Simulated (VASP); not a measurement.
Write the native input for VASP 6.6.1 that does the following.

* Task: single point
* Functional: PBEsol
* Potentials or basis: VASP PAW PBE potentials, release 64 (Cs_sv, Ga_d)
* Cutoff: 520 eV
* k mesh: 4 × 4 × 4
* Occupations: gaussian, width 0.1 eV
* Spin: no spin polarisation
* Dipole correction: no
* Further INCAR settings: ALGO = Normal; EDIFF = 1e-06; NBANDS = 28

The structure of Cs3Ga lies in POSCAR:

```
Cs3Ga
1.0
    6.1173085414      0.0000000000      0.0000000000
    0.0000000000      6.1173085414      0.0000000000
    0.0000000000      0.0000000000      6.1173085414
Cs Ga
3 1
Direct
    0.5000000000      0.0000000000      0.5000000000
    0.0000000000      0.5000000000      0.5000000000
    0.5000000000      0.5000000000      0.0000000000
    0.0000000000      0.0000000000      0.0000000000
```

The cell comes from a database or a generator and needn't be the stable form of this composition.

The cell isn't the ideal one: K replaced by Cs, lengths x 1.101, strained and moved within the space group.

The input as run:

INCAR

```
ALGO     = Normal         # electronic algorithm
EDIFF    = 1E-6           # SCF threshold, eV
ENCUT    = 520            # plane-wave cutoff, eV
GGA      = PS             # functional
ISIF     = 2              # what is computed and relaxed
ISMEAR   = 0              # smearing method
LASPH    = True           # aspherical terms in the spheres
LCHARG   = False          # write CHGCAR
LREAL    = False          # projectors in reciprocal space
LWAVE    = False          # write WAVECAR
NBANDS   = 28             # bands
NELM     = 100            # most SCF steps
PREC     = Accurate       # precision mode
SIGMA    = 0.1            # smearing width, eV
```

KPOINTS

```
k-points
0
Gamma
  4 4 4
```

Potentials or basis: VASP PAW PBE potentials, release 64 (Cs_sv, Ga_d).

The run is started by

```console
$ cat potpaw_PBE.64/Cs_sv/POTCAR potpaw_PBE.64/Ga_d/POTCAR > POTCAR
$ mpirun -np 1 vasp_std > vasp.out
```

Results of the run:

```json
{
 "Pressure": "0.0 GPa",
 "Band gap on the k mesh": "none (metal or under the smearing width)"
}
```

Caveat: the PAW data sets were made with another functional, which shifts forces and pressure a little.

It took 42 s on 1 thread of AMD EPYC 7R13 Processor (Zen 3) (shared host), peak memory 0.3 GiB.
